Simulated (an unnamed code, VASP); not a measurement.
# Cross-check of TaP between VASP and the unnamed code

One calculation is typed for both programs; each brings its own data sets and cutoff. How far apart do they land?

Main program and level: unnamed code; plane waves, with VASP 6.6.1 beside it; single point at PBEsol.

## 1. The structure

Symmetry: I4_1/amd, No. 141, tetragonal system. Conventional cell: a = 3.330 Å, b = 3.330 Å, c = 11.390 Å, α = 90.00°, β = 90.00°, γ = 90.00°. Nearest to Ta lie 4 P at 2.35 Å. P has 4 Ta at 2.35 Å nearest. Farther neighbours are not listed.

Structure file:

```cif
data_structure
_symmetry_space_group_name_H-M 'I4_1/amd:1'
_symmetry_Int_Tables_number 141
_cell_length_a 3.3300
_cell_length_b 3.3300
_cell_length_c 11.3900
_cell_angle_alpha 90.000
_cell_angle_beta 90.000
_cell_angle_gamma 90.000
_cell_volume 126.30
loop_
_atom_site_label
_atom_site_type_symbol
_atom_site_symmetry_multiplicity
_atom_site_Wyckoff_symbol
_atom_site_fract_x
_atom_site_fract_y
_atom_site_fract_z
_atom_site_occupancy
Ta1 Ta 4 a 0.00000 0.50000 0.25000 1
P1 P 4 b 0.50000 0.00000 0.25000 1
```

## 2. VASP: single point, PBEsol

With cell and atoms fixed, the geometry can't cause a difference; cores, projectors, grids and the points listed under the comparison can.

Lines of VASP's logs that name or quote its potential files are left out.

File INCAR:

```
SYSTEM = TaP
PREC = Accurate
ENCUT = 400
EDIFF = 1E-05
NELM = 100
ISMEAR = 0
SIGMA = 0.05
LREAL = .FALSE.
ALGO = Normal
GGA = PS
NBANDS = 22
LASPH = .TRUE.
LORBIT = 11
LWAVE = .FALSE.
LCHARG = .FALSE.
KPAR = 4
```

File POSCAR:

```
TaP
1.0
   -1.6650000000      1.6650000000      5.6950000000
    1.6650000000     -1.6650000000      5.6950000000
    1.6650000000      1.6650000000     -5.6950000000
Ta P
2 2
Direct
    0.7500000000      0.2500000000      0.5000000000
    0.0000000000      0.0000000000      0.0000000000
    0.2500000000      0.7500000000      0.5000000000
    0.5000000000      0.5000000000      0.0000000000
```

File KPOINTS:

```
Automatic mesh
0
Gamma
10 10 10
0 0 0
```

The projector-augmented-wave data sets are Ta_pv and P (PBE family, release 64).

The run is started by

```console
$ mpirun -np 4 vasp_std
```

Numbers of over 12 decimals in the logs are rounded to 6 here.

What it wrote:

```text
[banner, memory and clock lines left out]
running    4 mpi-ranks, on    1 nodes
 distrk:  each k-point on    1 cores,    4 groups
 distr:  one band on    1 cores,    1 groups

 POSCAR found type information on POSCAR TaP
 POSCAR found :  2 types and       4 ions
|                                                                             |
|               ----> ADVICE to this user running VASP <----                  |
|                                                                             |
|     You enforced a specific xc type in the INCAR file but a different       |
|     [... a line on the potential file left out ...]
|     I HOPE YOU KNOW WHAT YOU ARE DOING!                                     |
|                                                                             |

 LDA part: xc-table for (Slater+PW92), standard interpolation
 POSCAR, INCAR and KPOINTS ok, starting setup
 FFT: planning ... GRIDC
 FFT: planning ... GRID_SOFT
 FFT: planning ... GRID
 WAVECAR not read
 entering main loop
       N       E                     dE             d eps       ncg     rms          rms(c)
DAV:   1     0.209241427358E+03    0.20924E+03   -0.14521E+04  4576   0.117E+03
DAV:   2    -0.299880069760E+02   -0.23923E+03   -0.22996E+03  5222   0.338E+02
DAV:   3    -0.389603162563E+02   -0.89723E+01   -0.87086E+01  5868   0.604E+01
DAV:   4    -0.391126292755E+02   -0.15231E+00   -0.15139E+00  5418   0.762E+00
DAV:   5    -0.391165021355E+02   -0.38729E-02   -0.38696E-02  6046   0.981E-01    0.276E+01
DAV:   6    -0.373322052384E+02    0.17843E+01   -0.54506E+00  5518   0.147E+01    0.128E+01
DAV:   7    -0.371933112753E+02    0.13889E+00   -0.34932E-01  5454   0.356E+00    0.461E+00
DAV:   8    -0.371744265207E+02    0.18885E-01   -0.42588E-02  5562   0.111E+00    0.335E-01
DAV:   9    -0.371741215161E+02    0.30500E-03   -0.24588E-03  5492   0.309E-01    0.182E-01
DAV:  10    -0.371740929149E+02    0.28601E-04   -0.26873E-04  5518   0.144E-01    0.311E-02
DAV:  11    -0.371740873228E+02    0.55921E-05   -0.19616E-05  4022   0.350E-02
   1 F= -.37174087E+02 E0= -.37172079E+02  d E =-.401744E-02
```

OUTCAR, selected parts (step 2):

```text
ion  position               nearest neighbor table
   1  0.750  0.250  0.500-   3 2.35   3 2.35   3 2.35   3 2.35   2 3.30   2 3.30   2 3.30   2 3.30

  LATTYP: Found a body centered tetragonal cell.
 ALAT       =     3.3300000000
 C/A-ratio  =     3.4204204204

 Subroutine GETGRP returns: Found 16 space group operations
 (whereof  8 operations were pure point group operations)

The static configuration has the point symmetry D_2d.
 The point group associated with its full space group is D_4h.

 Found    102 irreducible k-points:

   k-points           NKPTS =    102   k-points in BZ     NKDIM =    102   number of bands    NBANDS=     22

   dimension x,y,z NGX =    40 NGY =   40 NGZ =   40
   dimension x,y,z NGXF=    80 NGYF=   80 NGZF=   80

   ENCUT  =  400.0 eV  29.40 Ry    5.42 a.u.  10.05 10.05 10.05*2*pi/ulx,y,z

   NELECT =      32.0000    total number of electrons

 k-points in reciprocal lattice and weights: Automatic mesh
   0.00000000  0.00000000  0.00000000       0.001
   0.10000000 -0.00000000  0.00000000       0.008
   0.20000000 -0.00000000  0.00000000       0.008
   0.30000000  0.00000000  0.00000000       0.008
   0.40000000 -0.00000000  0.00000000       0.008
   0.50000000 -0.00000000  0.00000000       0.004
   0.10000000  0.10000000  0.00000000       0.008
   0.20000000  0.10000000  0.00000000       0.016
   0.30000000  0.10000000  0.00000000       0.016
[...]
-0.40000000 -0.40000000  0.40000000       0.002
   0.50000000  0.50000000  0.50000000       0.001

 average (electrostatic) potential at core
       1 -34.6109       2 -34.6109       3 -81.0505       4 -81.0505

 E-fermi :   8.0790

 k-point     1 :       0.0000    0.0000    0.0000
  band No.  band energies     occupation
    ...
     14       6.8298      2.00000
     15       7.0034      2.00000
     16       7.0034      2.00000
     17       7.4799      2.00000
     18       8.0117      1.94298
     19       8.9037      0.00000
     20       9.3375      0.00000
     21       9.3375      0.00000
     22       9.7147      0.00000

 k-point     2 :       0.1000   -0.0000    0.0000
  band No.  band energies     occupation
    ...
     12       5.7110      2.00000
     13       6.0101      2.00000
     14       6.0501      2.00000
     15       6.6924      2.00000
     16       6.9521      2.00000
     17       8.1873      0.00220
     18       8.3073      0.00000
     19       8.7569      0.00000
     20       9.7237      0.00000
     21       9.9065      0.00000
    ...

 k-point     3 :       0.2000   -0.0000    0.0000
  band No.  band energies     occupation
    ...
     13       4.9294      2.00000
     14       6.0334      2.00000
     15       6.6975      2.00000
     16       7.1511      2.00000
     17       7.6113      2.00000
     18       8.5205      0.00000
     19       9.4705      0.00000
     20       9.8710      0.00000
     21      10.5421      0.00000
     22      11.5829      0.00000

  Total       10.8247299     10.8247299     -6.3982800      0.0000000      0.0000000      0.0000000
  in kB      274.6284048    274.6284048   -162.3273241      0.0000000      0.0000000      0.0000000
  external PRESSURE =     128.9764951 kB  Pullay stress =       0.0000000 kB

  energy-cutoff  :      400.00
  volume of cell :       63.15
      direct lattice vectors                 reciprocal lattice vectors
    -1.665000000  1.665000000  5.695000000     0.000000000  0.300300300  0.087796313
     1.665000000 -1.665000000  5.695000000     0.300300300  0.000000000  0.087796313
     1.665000000  1.665000000 -5.695000000     0.300300300  0.300300300  0.000000000

 POSITION                                       TOTAL-FORCE (eV/Angst)
 -----------------------------------------------------------------------------------
      0.00000      1.66500      2.84750        -0.000000      0.000000     -0.000000
      0.00000      0.00000      0.00000         0.000000     -0.000000      0.000000
      1.66500      0.00000      2.84750        -0.000000     -0.000000     -0.000000
      0.00000      0.00000      5.69500         0.000000      0.000000     -0.000000
 -----------------------------------------------------------------------------------
    total drift:                                0.000000     -0.000000     -0.000000

  FREE ENERGIE OF THE ION-ELECTRON SYSTEM (eV)
  ---------------------------------------------------
  free  energy   TOTEN  =       -37.1740873228 eV

  energy  without entropy=      -37.1700698812  energy(sigma->0) =      -37.17207860

 total charge
# of ion       s       p       d       tot
------------------------------------------
    1        0.299   6.201   2.559   9.060
    2        0.299   6.201   2.559   9.060
    3        1.058   1.525   0.000   2.583
    4        1.058   1.525   0.000   2.583
--------------------------------------------------
tot          2.714  15.454   5.119  23.286

[... 3 further parts left out ...]
```

The run ends at a pressure of 12.90 GPa.

## 3. The unnamed code: single point, PBEsol

The unnamed code runs on its default PAW (the set named soft_2) files.

The same cell, functional, mesh and smearing now go to the unnamed code, which takes its cutoff from its data sets.

File input.yaml:

```yaml
crystal:
  lattice:
    - [-1.665, 1.665, 5.695]
    - [1.665, -1.665, 5.695]
    - [1.665, 1.665, -5.695]
  atoms:
    - { symbol: Ta, position: [0.75, 0.25, 0.5] }
    - { symbol: Ta, position: [0.0, 0.0, 0.0] }
    - { symbol: P, position: [0.25, 0.75, 0.5] }
    - { symbol: P, position: [0.5, 0.5, 0.0] }
hamiltonian:
  xc: pbesol
  pseudopotentials: { kind: paw }
kpoints:
  mp_grid: { grid: [10, 10, 10] }
scf:
  occupations: { method: gaussian, width: 0.05 }
  n_extra_bands: 5
output:
  forces: true
  stress: true
  eigenvalues: true
```

The run is started by

```console
$ dft run input.yaml --threads 2 --pin off --max-ram 4608MiB --backend cpu --events-out ev --progress --plain --runs-dir out
```

What it wrote:

```text
basis.fft_grid_basis auto: the FFT boxes are laid along the combinations [[1, 0, 1], [0, 1, 1], [0, 0, 1]] of the cell's own vectors, 3.330, 3.330 and 6.163 Å long. The dense box has 24×24×45 points. Along the cell's own vectors, as sized, it would have 45×45×45, 3.52 times as many. Of the 16 symmetry operations that the crystal satisfies within crystal.symmetry.tolerance (time reversal apart; of a slab, those that k [...]
scf.n_extra_bands = 5 over 18 filled bands (N_el = 36.0): the run solves 23 bands
Engine: dft, aarch64-unknown-linux-gnu
Pseudopotentials: kind: paw
Pseudopotential: Ta, paw, valence charge 13, recommended cutoff 420 eV (normal), Ta.paw
Pseudopotential: P, paw, valence charge 5, recommended cutoff 420 eV (normal), P.paw
Functional definition: PBEsol
  exchange = pbesol_x
  correlation = pbesol_c
Crystal: 4 atoms, lattice volume = 63.151 Å³
Basis set: ecut = 420 eV, 1215 PW (Γ), FFT grids on a1+a3, a2+a3, a3, exchange–correlation on 48×48×90 points (8 copies of the dense FFT grid, shifted against one another)
Bands: 23, of which v1, the nominal top of the filled ones, is band 18 counted from 1 (17 counted from 0)
Symmetry: 16 space group operations
Space group: I41/amd (ITA 141), of the structure as read, at distance tolerance 4.0e-5 Å
k-points: 102 of 1000
Non-local potential: Ta, projectors of the file, l = 0: 3, l = 1: 2, l = 2: 2, l = 3: 1
Non-local potential: P, projectors of the file, l = 0: 2, l = 1: 2, l = 2: 2
PAW form: soft (Blöchl's): semilocal exchange-correlation on the pseudo side does not see the compensation charge
PAW frozen core: Ta, regenerated for the run's functional, and the local potential with it (the file was generated under x = pbe(κ = 0.804, μ = 0.219515), c = pbe(β = 0.066725))
PAW frozen core: P, regenerated for the run's functional, and the local potential with it (the file was generated under x = pbe(κ = 0.804, μ = 0.219515), c = pbe(β = 0.066725))
PAW one-centre angular grid: Ta, 590 points (default); XC on 64 Gauss nodes
PAW one-centre angular grid: P, 110 points (default); XC on 64 Gauss nodes
Initial density: superposition of atomic densities (neutral atoms: chi_scale 0, normalization atom), corrected by the library's trained network
Initial wavefunctions: pseudopotential atomic-orbital guess
Functional: x = pbesol(κ = 0.804, μ = 0.123457), c = pbesol(β = 0.046)
SCF iter   1: F=—  HF=-21093.697440 eV  |F-HF|=—  |Δ(HF+E_count)|=         —  Δρ=5.81e-3  dr2=2.96e-2  ethr=1.77e-3  ⟨swp⟩=5.9  Hψ=11931  notcnv=0
preconditioner: auto → Kerker (q_TF=auto, 2.484 Å⁻¹)  [metal: Δε(μ)=0.010 eV  Ē_g=7.277 eV  σ=0.050 eV  W_gap=0.11  n_scr=12 (ndim 8)  ℏωp=20.9 eV  f_vac=0.000  D(μ)=3.50/eV (n_scr^D=32)]
SCF iter   2: F=—  HF=-21093.692534 eV  |F-HF|=—  |Δ(HF+E_count)|=   4.91e-3  Δρ=2.81e-3  dr2=5.19e-3  ethr=8.23e-5  ⟨swp⟩=1.2  Hψ=3186  notcnv=0  defer=2
SCF iter   3: F=—  HF=-21093.691635 eV  |F-HF|=—  |Δ(HF+E_count)|=   8.99e-4  Δρ=7.86e-4  dr2=3.71e-4  ethr=1.44e-5  ⟨swp⟩=2.6  Hψ=3297  notcnv=0  defer=2
SCF iter   4: F=—  HF=-21093.691561 eV  |F-HF|=—  |Δ(HF+E_count)|=   7.42e-5  Δρ=9.98e-5  dr2=5.17e-6  ethr=1.03e-6  ⟨swp⟩=2.1  Hψ=3126  notcnv=0  defer=2
SCF iter   5: F=—  HF=-21093.691550 eV  |F-HF|=—  |Δ(HF+E_count)|=   1.07e-5  Δρ=1.53e-5  dr2=8.26e-8  ethr=1.44e-8  ⟨swp⟩=2.0  Hψ=3160  notcnv=0  defer=2
SCF iter   6: F=-21093.691550 eV  HF=-21093.691550 eV  |F-HF|=1.32e-9  |Δ(HF+E_count)|=   2.38e-8  Δρ=2.09e-6  dr2=2.96e-9  ethr=2.29e-10  ⟨swp⟩=4.8  Hψ=10324  notcnv=0
SCF 1 converged in 6 iterations: F = -21093.691550 eV  dr2 = 2.96e-9
  greatest PAW one-centre occupation: 1.000 electrons in one spin orbital (limit 2), on the Ta atom at site 1 (counted from 0), in its partial waves of l = 0
SCF converged after 6 iterations
Free energy (F): -21093.691550 eV
Harris-Foulkes:  -21093.691550 eV  (|F-HF|=1.32e-9)
Internal energy: -21093.687627 eV  (E = F + TS)
E sigma→0 (E₀):  -21093.689588 eV
Entropy (-TS):   -0.003923 eV (-0.981 meV/atom)
Fermi energy:    16.203369 eV
--- Per-component energies (eV) ---
  E_band       = -213.336493
  E_kinetic    = 887.509736
  E_local      = -1459.924097  (includes V_loc(G=0)·N_el)
  E_nonlocal   = 105.424481
  E_hartree    = 519.117764
  E_xc         = -561.498852
  E_vxc        = -536.123378  (∫ρ·V_xc dr)
  E_paw        = -17655.425613  (= ΣΔE_a)
  E_vpaw       = -248.457959  (= ΣTr[D̂ρ^β])
  E_aug_tail   = 0.000286  (compensation charges beyond the density's cutoff)
  E_ewald      = -2929.410816
  E_core_change = 0.519485  (= ΣΔE_core)
  E_smearing   = -0.003923  (= −TS)
  E_closure    = 0.000000  (closes the sum)
  Σ components = -21093.691550   (vs F -21093.691550, Δ=0.00e0)
--- Forces (eV/Å), atoms counted from 1 ---
  atom   1  Ta     0.00000000     0.00000000     0.00000000
  atom   2  Ta     0.00000000    -0.00000000    -0.00000000
  atom   3  P      0.00000000     0.00000000     0.00000000
  atom   4  P     -0.00000000    -0.00000000    -0.00000000
  max |Σ_I F_I| component: 6.94e-18 eV/Å
--- Stress (GPa, compression-positive) ---
       26.967294      -0.000000       0.000000
       -0.000000      26.967294       0.000000
        0.000000       0.000000     -16.339273
  P = ⅓ Tr σ = 12.5318 GPa (125.318 kbar)
--- Band table (eV; the first three rows and the last of 102) ---
  k-point 0: bands = [... 14 lower, 14.9547, 14.9547, 15.1281, 15.1281, 15.6058, 16.1355, 17.0379, 17.4593, ... 1 higher]
  k-point 1: bands = [... 14 lower, 13.0874, 14.3127, 15.4213, 15.8270, 16.2045, 16.4537, 16.7094, 17.7366, ... 1 higher]
  k-point 2: bands = [... 14 lower, 12.1920, 14.4520, 15.3255, 15.4278, 16.5383, 17.3878, 17.5949, 18.4374, ... 1 higher]
  k-point 101: bands = [... 14 lower, 14.8715, 14.8715, 15.4849, 15.4849, 15.8610, 15.8610, 16.2364, 16.2364, ... 1 higher]
```

Run time: 7.5 s. Hardware: 2 threads of Arm Neoverse N1, shared host; peak memory 0.38 GiB; 14 s of CPU time.

The run ends at a pressure of 12.53 GPa.

## 4. Comparison

Known differences besides the PAW data sets themselves: the data sets hold 36 valence electrons in the unnamed code (default PAW (the set named soft_2) files) and 32 in VASP; the cutoff is 420 eV in the unnamed code and 400 eV in VASP; the unnamed code makes its cores anew for this functional, VASP keeps those of its PBE data sets. Total energies have different zeros and are not compared.

Both answers:

| quantity | unnamed code | VASP | difference |
| --- | --- | --- | --- |
| pressure (GPa) | 12.53 | 12.90 | -0.37 |

The unnamed code's pressure holds a Pulay correction of 0.06 GPa; VASP's holds none.

## 5. What came out

| Property | Result |
| --- | --- |
| difference in pressure (single point, PBEsol) | -0.37 GPa |

In words: The difference in pressure is -0.37 GPa (single point, PBEsol), within the 1 GPa picked in this series as the mark of a large difference. 1 further run on this material is not shown. How closely two codes agree says nothing of how well the functional describes the real material.

[Lines on the potential files, build, host, timing and source positions are cut from VASP's logs without a mark.]

[Logs are printed without paths, hosts, clocks, repeated set-up lines and the standing remarks that a program may print on its own settings, such as how far it seeks lower states.]

[Hosts, paths, dates, database ids (printed as entryN), source tags and the programs' standing remarks are cut or masked in the printed files.]
